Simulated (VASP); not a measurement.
# MnF₂: DFT+U with U raised in steps, by symmetry

MnF₂, P4_2/mnm (no. 136), 6 atoms in the cell. PBEsol, DFT+U, U raised in steps; PAW potentials Mn_pv, F (PBE set).

| Symmetry (ISYM) | U at once less U in steps (meV/atom) | Gap with U at once (eV) | Time (s) |
|---|---|---|---|
| 0 | 0.0 | 3.69 | 141 |
| 2 | 0.0 | 3.69 | 79 |

## Input of the first row

INCAR.step1:
```
SYSTEM = MnF2
  ALGO = Normal
  AMIX = 0.2
  AMIX_MAG = 0.8
  BMIX = 1E-4
  BMIX_MAG = 1E-4
  EDIFF = 1E-6
  ENCUT = 520
  GGA = PS
  ISMEAR = 0
  ISPIN = 2
  ISYM = 0
  LASPH = .TRUE.
  LCHARG = .TRUE.
  LDAU = .TRUE.
  LDAUJ = 0 0
  LDAUL = 2 -1
  LDAUPRINT = 1
  LDAUTYPE = 2
  LDAUU = 0 0
  LMAXMIX = 4
  LORBIT = 11
  LREAL = .FALSE.
  LWAVE = .TRUE.
  MAGMOM = 5 -5 0 0 0 0
  NELM = 200
  PREC = Accurate
  SIGMA = 0.05
```

INCAR.step2, as INCAR.step1 but for:
```
- LDAUU = 0 0
+ ICHARG = 1
+ ISTART = 1
+ LDAUU = 1 0
```

INCAR.step3, as INCAR.step2 but for:
```
- LDAUU = 1 0
+ LDAUU = 2 0
```

INCAR.step4 to INCAR.step6 change the same tag again: LDAUU = 3 0, 4 0, 5 0.

INCAR.step7, as INCAR.step6 but for:
```
- ICHARG = 1
- ISTART = 1
- LCHARG = .TRUE.
- LWAVE = .TRUE.
+ LCHARG = .FALSE.
+ LWAVE = .FALSE.
```

KPOINTS:
```
k-points
0
Gamma
  4 4 6
```

POSCAR:
```
MnF2
1.0
    4.8738000000      0.0000000000      0.0000000000
    0.0000000000      4.8738000000      0.0000000000
    0.0000000000      0.0000000000      3.3107000000
Mn F
2 4
Direct
    0.5000000000      0.5000000000      0.5000000000
    0.0000000000      0.0000000000      0.0000000000
    0.8053000000      0.1947000000      0.5000000000
    0.6947000000      0.6947000000      0.0000000000
    0.1947000000      0.8053000000      0.5000000000
    0.3053000000      0.3053000000      0.0000000000
```

Commands (each step's output is kept before the next begins):
```
cat potpaw_PBE.64/Mn_pv/POTCAR potpaw_PBE.64/F/POTCAR > POTCAR
cp INCAR.step1 INCAR
mpirun -np 4 vasp_std > vasp.out
cp INCAR.step2 INCAR
mpirun -np 4 vasp_std > vasp.out
cp INCAR.step3 INCAR
mpirun -np 4 vasp_std > vasp.out
cp INCAR.step4 INCAR
mpirun -np 4 vasp_std > vasp.out
cp INCAR.step5 INCAR
mpirun -np 4 vasp_std > vasp.out
cp INCAR.step6 INCAR
mpirun -np 4 vasp_std > vasp.out
rm WAVECAR CHGCAR CHG
cp INCAR.step7 INCAR
mpirun -np 4 vasp_std > vasp.out
```

Changes of the last row against the first:
```
(all steps)
- ISYM = 0
+ ISYM = 2
```

VASP 6.6.1 took 141 s on 4 cores (Intel Xeon 6975P-C (Granite Rapids)), a shared host.
